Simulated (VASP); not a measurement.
CsO2, 3 atoms in the cell. The structure is cubic, space group Fm-3m (No. 225). Conventional cell: a = 5.807 Å, b = 5.807 Å, c = 5.807 Å, α = 90.00°, β = 90.00°, γ = 90.00°. Cs (site symmetry m-3m) is surrounded by 8 O at 2.51 Å. O (site symmetry -43m) has 4 Cs at 2.51 Å as nearest neighbours.  The cell isn't the ideal one: Li replaced by Cs, lengths x 1.268, strained and moved within the space group.

- Program: VASP 6.6.1
- Task: single point
- Functional: PBEsol
- Potentials or basis: VASP PAW PBE potentials, release 64 (Cs_sv, O)
- Cutoff: 520 eV
- k mesh: 12 × 12 × 12
- Occupations: gaussian, width 0.1 eV
- Spin: no spin polarisation
- Dipole correction: no
- Further INCAR settings: ALGO = Fast; EDIFF = 1e-06; NBANDS = 18

Potentials or basis: VASP PAW PBE potentials, release 64 (Cs_sv, O).

Run with:

```bash
$ cat potpaw_PBE.64/Cs_sv/POTCAR potpaw_PBE.64/O/POTCAR > POTCAR
$ mpirun -np 1 vasp_std > vasp.out
```

Hardware: 1 thread of Intel(R) Xeon(R) Platinum 8559C (Emerald Rapids), on a shared host.

Q: How long does it take, and how much memory?

A: Wall time 32 s on 1 thread of Intel(R) Xeon(R) Platinum 8559C (Emerald Rapids), with other jobs on the host, peak memory 0.2 GiB. Counts: scf iterations 14, k points 72.
